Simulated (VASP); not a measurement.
# Hg3Pd (Pm-3m) in VASP: further runs

One crystal, Hg3Pd, is run at these levels: r2SCAN; tasks: single point.

Program: VASP 6.6.1. These are calculated values, not measurements. Logs are shortened: lines on timing, memory, paths and dates and some standing lists are left out, and cuts for length are marked.

## (1) The crystal as given

Symmetry: Pm-3m, No. 221, cubic system. The conventional cell has a = 4.365 Å, b = 4.365 Å, c = 4.365 Å, α = 90.00°, β = 90.00°, γ = 90.00°. Hg (site symmetry 4/mmm) has 8 Hg at 3.09 Å and 4 Pd at 3.09 Å as nearest neighbours. Pd (site symmetry m-3m) is surrounded by 12 Hg at 3.09 Å.

The cell comes from a database or a generator and needn't be the stable form of this composition.

## (2) Single point, r2SCAN

Contents of POSCAR:

```
Hg3Pd
1.0
    4.3650000000      0.0000000000      0.0000000000
    0.0000000000      4.3650000000      0.0000000000
    0.0000000000      0.0000000000      4.3650000000
Hg Pd
3 1
Direct
    0.5000000000      0.0000000000      0.5000000000
    0.0000000000      0.5000000000      0.5000000000
    0.5000000000      0.5000000000      0.0000000000
    0.0000000000      0.0000000000      0.0000000000
```

Contents of INCAR.step1:

```
SYSTEM = Hg3Pd
PREC = Accurate ; ENCUT = 520
ISMEAR = 1 ; SIGMA = 0.1
LREAL = .FALSE. ; LASPH = .TRUE.
NELM = 60 ; NBANDS = 31
GGA = PE ; ALGO = Normal
EDIFF = 1E-4 ; LWAVE = .TRUE.
LCHARG = .FALSE.
```

Contents of INCAR.step2:

```
SYSTEM = Hg3Pd
PREC = Accurate ; ENCUT = 520
EDIFF = 1E-6 ; ISMEAR = 1
SIGMA = 0.1 ; LREAL = .FALSE.
LASPH = .TRUE. ; NELM = 60
ALGO = Normal ; ISIF = 2
LWAVE = .FALSE. ; LCHARG = .TRUE.
METAGGA = R2SCAN ; LMIXTAU = .TRUE.
LELF = .TRUE. ; LVHAR = .TRUE.
NBANDS = 31 ; ISTART = 1
```

Contents of KPOINTS:

```
Automatic mesh
0
G
  4 4 4
  0 0 0
```

Potentials or basis: VASP PAW PBE potentials, release 64 (Hg, Pd).

Run with:

```sh
$ cat potpaw_PBE.64/Hg/POTCAR potpaw_PBE.64/Pd/POTCAR > POTCAR
$ cp INCAR.step1 INCAR
$ mpirun -np 1 vasp_std > vasp.out
$ cp INCAR.step2 INCAR
$ mpirun -np 1 vasp_std > vasp.out
```

OUTCAR:

```text
SYSTEM = Hg3Pd
   PREC = Accurate
   ENCUT = 520
   EDIFF = 1E-6
   ISMEAR = 1
   LREAL = .FALSE.
   LASPH = .TRUE.
   NELM = 60
   ISIF = 2
   METAGGA = R2SCAN
   ISTART = 1

 ion  position               nearest neighbor table
   1  0.500  0.000  0.500-   2 3.09   3 3.09   4 3.09   3 3.09   4 3.09   2 3.09   3 3.09   3 3.09
                             2 3.09   4 3.09   4 3.09   2 3.09
   2  0.000  0.500  0.500-   1 3.09   3 3.09   4 3.09   3 3.09   4 3.09   1 3.09   4 3.09   4 3.09
                             1 3.09   3 3.09   3 3.09   1 3.09
   3  0.500  0.500  0.000-   1 3.09   2 3.09   4 3.09   1 3.09   2 3.09   1 3.09   4 3.09   1 3.09
                             2 3.09   4 3.09   2 3.09   4 3.09
   4  0.000  0.000  0.000-   1 3.09   2 3.09   3 3.09   1 3.09   2 3.09   2 3.09   3 3.09   2 3.09
                             1 3.09   3 3.09   1 3.09   3 3.09

  LATTYP: Found a simple cubic cell.
 ALAT       =     4.3650000000

  Lattice vectors:

 A1 = (   4.3650000000,   0.0000000000,   0.0000000000)
 A2 = (   0.0000000000,   4.3650000000,   0.0000000000)
 A3 = (   0.0000000000,   0.0000000000,   4.3650000000)

Analysis of symmetry for initial positions (statically):
=====================================================================
 Subroutine PRICEL returns:
 Original cell was already a primitive cell.

 Routine SETGRP: Setting up the symmetry group for a
 simple cubic supercell.

 Subroutine GETGRP returns: Found 48 space group operations
 (whereof 48 operations were pure point group operations)
 out of a pool of 48 trial point group operations.

The static configuration has the point symmetry O_h .

Analysis of symmetry for dynamics (positions and initial velocities):
=====================================================================
 Subroutine PRICEL returns:
 Original cell was already a primitive cell.

 Routine SETGRP: Setting up the symmetry group for a
 simple cubic supercell.

 Subroutine GETGRP returns: Found 48 space group operations
 (whereof 48 operations were pure point group operations)
 out of a pool of 48 trial point group operations.

The dynamic configuration has the point symmetry O_h .

 Subroutine INISYM returns: Found 48 space group operations
 (whereof 48 operations are pure point group operations),
 and found     1 'primitive' translations

----------------------------------------------------------------------------------------

                                     Primitive cell

  volume of cell :      83.1673

  direct lattice vectors                    reciprocal lattice vectors
     4.365000000  0.000000000  0.000000000     0.229095074  0.000000000  0.000000000
     0.000000000  4.365000000  0.000000000     0.000000000  0.229095074  0.000000000
     0.000000000  0.000000000  4.365000000     0.000000000  0.000000000  0.229095074

  length of vectors
     4.365000000  4.365000000  4.365000000     0.229095074  0.229095074  0.229095074

  position of ions in fractional coordinates (direct lattice)
     0.500000000  0.000000000  0.500000000
     0.000000000  0.500000000  0.500000000
     0.500000000  0.500000000  0.000000000
     0.000000000  0.000000000  0.000000000

  ion indices of the primitive-cell ions
   primitive index   ion index
                 1           1
                 2           2
                 3           3
                 4           4

----------------------------------------------------------------------------------------

 KPOINTS: Automatic mesh

Automatic generation of k-mesh.
 Grid dimensions read from file:
 generate k-points for:    4    4    4

 Generating k-lattice:

  Cartesian coordinates                     Fractional coordinates (reciprocal lattice)
     0.057273769  0.000000000  0.000000000     0.250000000  0.000000000  0.000000000
     0.000000000  0.057273769  0.000000000     0.000000000  0.250000000  0.000000000
     0.000000000  0.000000000  0.057273769     0.000000000  0.000000000  0.250000000

  Length of vectors
     0.057273769  0.057273769  0.057273769

  Shift w.r.t. Gamma in fractional coordinates (k-lattice)
     0.000000000  0.000000000  0.000000000

 Subroutine IBZKPT returns following result:
 ===========================================

 Found     10 irreducible k-points:

 Following reciprocal coordinates:
            Coordinates               Weight
  0.000000  0.000000  0.000000      1.000000
  0.250000  0.000000  0.000000      6.000000
  0.500000  0.000000  0.000000      3.000000
  0.250000  0.250000  0.000000     12.000000
  0.500000  0.250000  0.000000     12.000000
  0.500000  0.500000  0.000000      3.000000
  0.250000  0.250000  0.250000      8.000000
  0.500000  0.250000  0.250000     12.000000
  0.500000  0.500000  0.250000      6.000000
  0.500000  0.500000  0.500000      1.000000
   k-points           NKPTS =     10   k-points in BZ     NKDIM =     10   number of bands    NBANDS=     31
   number of dos      NEDOS =    301   number of ions     NIONS =      4
   total plane-waves  NPLWV =  32768
   dimension x,y,z NGX =    32 NGY =   32 NGZ =   32
   dimension x,y,z NGXF=    64 NGYF=   64 NGZF=   64
   ions per type =               3   1
   NGX,Y,Z   is equivalent  to a cutoff of  12.19, 12.19, 12.19 a.u.
   NGXF,Y,Z  is equivalent  to a cutoff of  24.38, 24.38, 24.38 a.u.
 SYSTEM =  Hg3Pd
   PREC   = accura    normal or accurate (medium, high low for compatibility)
   ISTART =      1    job   : 0-new  1-cont  2-samecut
   ICHARG =      0    charge: 1-file 2-atom 10-const
   ISPIN  =      1    spin polarized calculation?
   LNONCOLLINEAR =      F non collinear calculations
   LSORBIT =      F    spin-orbit coupling
   LASPH  =      T    aspherical Exc in radial PAW
   ENCUT  =  520.0 eV  38.22 Ry    6.18 a.u.   8.12  8.12  8.12*2*pi/ulx,y,z
   NELM   =     60;   NELMIN=  2; NELMDL=  0     # of ELM steps
   EDIFF  = 0.1E-05   stopping-criterion for ELM
   LREAL  =      F    real-space projection
   EDIFFG = 0.1E-04   stopping-criterion for IOM
   NSW    =      0    number of steps for IOM
   IBRION =     -1    ionic relax: 0-MD 1-quasi-New 2-CG
   NFREE  =      0    steps in history (QN), initial steepest desc. (CG)
   ISIF   =      2    stress and relaxation
   ISYM   =      2    0-nonsym 1-usesym 2-fastsym
   POTIM  = 0.5000    time-step for ionic-motion
   TEBEG  =    0.0;   TEEND  =   0.0 temperature during run
   PSTRESS=    0.0 pullay stress
   NELECT =      46.0000    total number of electrons
   NUPDOWN=      -1.0000    fix difference up-down
   EMIN   =  10.00;   EMAX   =-10.00  energy-range for DOS
   EFERMI =   0.00;   METHOD = LEGACY
   ISMEAR =     1;   SIGMA  =   0.10  broadening in eV -4-tet -1-fermi 0-gaus
   EFERMI_NEDOS =   21; number of points for ismear=-14 and -15
   IALGO  =     38    algorithm
   IMIX   =      4    mixing-type and parameters
     AMIX     =   0.40;   BMIX     =  1.00
     AMIX_MAG =   1.60;   BMIX_MAG =  1.00
  volume/ion in A,a.u.               =      20.79       140.31
  Fermi-wavevector in a.u.,A,eV,Ry     =   1.343826  2.539464 24.570348  1.805870
  Thomas-Fermi vector in A             =   2.471869
   LORBIT       =      0    0 simple, 1 ext, 2 COOP (PROOUT), +10 PAW based schemes
   METAGGA = R2SCAN    functional components
   LHFCALC =     F    Hartree Fock is set to
   AEXX    =    0.0000 exact exchange contribution
   IVDW    =     0    specifies the selected vdW correction
   LEPSILON=     F    determine dielectric tensor
   LRPA    =     F    only Hartree local field effects (RPA)
 non-spin polarized calculation
 Methfessel and Paxton  Order N= 1 SIGMA  =   0.10
  energy-cutoff  :      520.00
  volume of cell :       83.17
 maximum number of plane-waves:      2272
   NGX = 17   NGY = 17   NGZ = 17

 number of electron      45.9999996 magnetization

 Free energy of the ion-electron system (eV)
  ---------------------------------------------------
  ext. energy  EPLUGINS =         0.00000000
  ---------------------------------------------------
  free energy    TOTEN  =      -170.88884497 eV

  energy without entropy =     -170.88522913  energy(sigma->0) =     -170.88763969

 E-fermi :   4.3539     XC(G=0): -12.1724

 val. band max:        4.2265554121   @ k =   0.2500   0.2500   0.2500
 cond. band min:       4.3672498151   @ k =   0.5000   0.5000   0.5000
 fundamental gap:      0.1406944030
 Fermi energy:         4.3538763763

 k-point     1 :       0.0000    0.0000    0.0000
  band No.  band energies     occupation
      1      -5.4735      2.00000
      2      -4.4767      2.00000
      3      -4.4190      2.00000
      4      -4.4190      2.00000
      5      -4.4190      2.00000
      6      -4.1184      2.00000
[... 23 lines left out ...]
     30      12.2917      0.00000
     31      13.2263      0.00000

 k-point     2 :       0.2500    0.0000    0.0000
  band No.  band energies     occupation
      1      -4.9755      2.00000
      2      -4.3317      2.00000
      3      -4.2014      2.00000
      4      -4.1720      2.00000
      5      -4.1720      2.00000
      6      -3.9605      2.00000
[... 23 lines left out ...]
     30      11.5031      0.00000
     31      11.9130      0.00000

 k-point     3 :       0.5000    0.0000    0.0000
  band No.  band energies     occupation
      1      -4.3627      2.00000
      2      -4.2265      2.00000
      3      -4.0216      2.00000
      4      -3.6153      2.00000
      5      -3.6153      2.00000
      6      -3.3969      2.00000
[... 23 lines left out ...]
     30      10.9660      0.00000
     31      15.8893      0.00000

 k-point     4 :       0.2500    0.2500    0.0000
  band No.  band energies     occupation
      1      -4.6238      2.00000
      2      -4.1851      2.00000
      3      -4.0398      2.00000
      4      -4.0055      2.00000
      5      -3.8830      2.00000
      6      -3.8081      2.00000
[... 159 lines left out ...]
     30      14.3174      0.00000
     31      14.7675      0.00000

 k-point     9 :       0.5000    0.5000    0.2500
  band No.  band energies     occupation
      1      -4.2961      2.00000
      2      -4.2961      2.00000
      3      -4.2492      2.00000
      4      -4.0721      2.00000
      5      -3.5754      2.00000
      6      -3.5754      2.00000
[... 23 lines left out ...]
     30      15.5272      0.00000
     31      15.5272      0.00000

 k-point    10 :       0.5000    0.5000    0.5000
  band No.  band energies     occupation
      1      -4.5183      2.00000
      2      -4.5183      2.00000
      3      -4.5183      2.00000
      4      -4.2966      2.00000
      5      -3.5940      2.00000
      6      -3.5940      2.00000
[... 23 lines left out ...]
     30      18.4052      0.00000
     31      18.5192      0.00000

------------------------ aborting loop because EDIFF is reached ----------------------------------------

  FORCE on cell =-STRESS in cart. coord.  units (eV):
  Direction    XX          YY          ZZ          XY          YZ          ZX
  --------------------------------------------------------------------------------------
  -------------------------------------------------------------------------------------
  Total       -1.0882655     -1.0882655     -1.0882655      0.0000000     -0.0000000      0.0000000
  in kB      -20.9648957    -20.9648957    -20.9648957      0.0000000     -0.0000000      0.0000000
  external PRESSURE =     -20.9648957 kB  Pullay stress =       0.0000000 kB

 VOLUME and BASIS-vectors are now :
 -----------------------------------------------------------------------------
  energy-cutoff  :      520.00
  volume of cell :       83.17
      direct lattice vectors                 reciprocal lattice vectors
     4.365000000  0.000000000  0.000000000     0.229095074  0.000000000  0.000000000
     0.000000000  4.365000000  0.000000000     0.000000000  0.229095074  0.000000000
     0.000000000  0.000000000  4.365000000     0.000000000  0.000000000  0.229095074

 POSITION                                       TOTAL-FORCE (eV/Angst)
 -----------------------------------------------------------------------------------
      2.18250      0.00000      2.18250         0.000000      0.000000      0.000000
      0.00000      2.18250      2.18250         0.000000      0.000000      0.000000
      2.18250      2.18250      0.00000         0.000000      0.000000      0.000000
      0.00000      0.00000      0.00000         0.000000      0.000000      0.000000
 -----------------------------------------------------------------------------------
    total drift:                                0.000000     -0.000000     -0.000000

  FREE ENERGIE OF THE ION-ELECTRON SYSTEM (eV)
  ---------------------------------------------------
  free  energy   TOTEN  =      -170.8888449694 eV

  energy  without entropy=     -170.8852291269  energy(sigma->0) =     -170.88763969
```

Wall time 53 s (1 thread of AMD EPYC 9R45 (Zen 5), shared host); peak memory 0.16 GiB.

What came out:

```
Free energy            : -170.8888 eV
Pressure               : -2.1 GPa
Band gap on the k mesh : none (metal or under the smearing width)
```

Levels at points of the mesh, in eV from the Fermi level:
```csv
k point,band 19,band 20,band 21,band 22,band 23,band 24,band 25,band 26,band 27,band 28
"(0.00, 0.00, 0.00)",-1.67,-1.67,-1.67,0.10,0.10,0.10,1.67,1.67,4.88,7.94
"(0.50, 0.00, 0.00)",-2.47,-2.33,-1.89,-1.71,0.87,3.74,3.74,3.83,4.37,4.37
"(0.50, 0.50, 0.00)",-3.37,-2.31,-2.31,-1.97,-0.93,-0.77,5.12,5.87,5.87,6.39
"(0.50, 0.50, 0.50)",-2.18,-1.75,-1.75,-1.25,-1.25,-1.25,0.01,0.01,0.01,2.85
```

Caveat: the PAW data sets were made with another functional, which shifts forces and pressure a little. Spin-orbit coupling is left out, which matters for the levels of Hg.

(Part 1 of 2 ends here.)
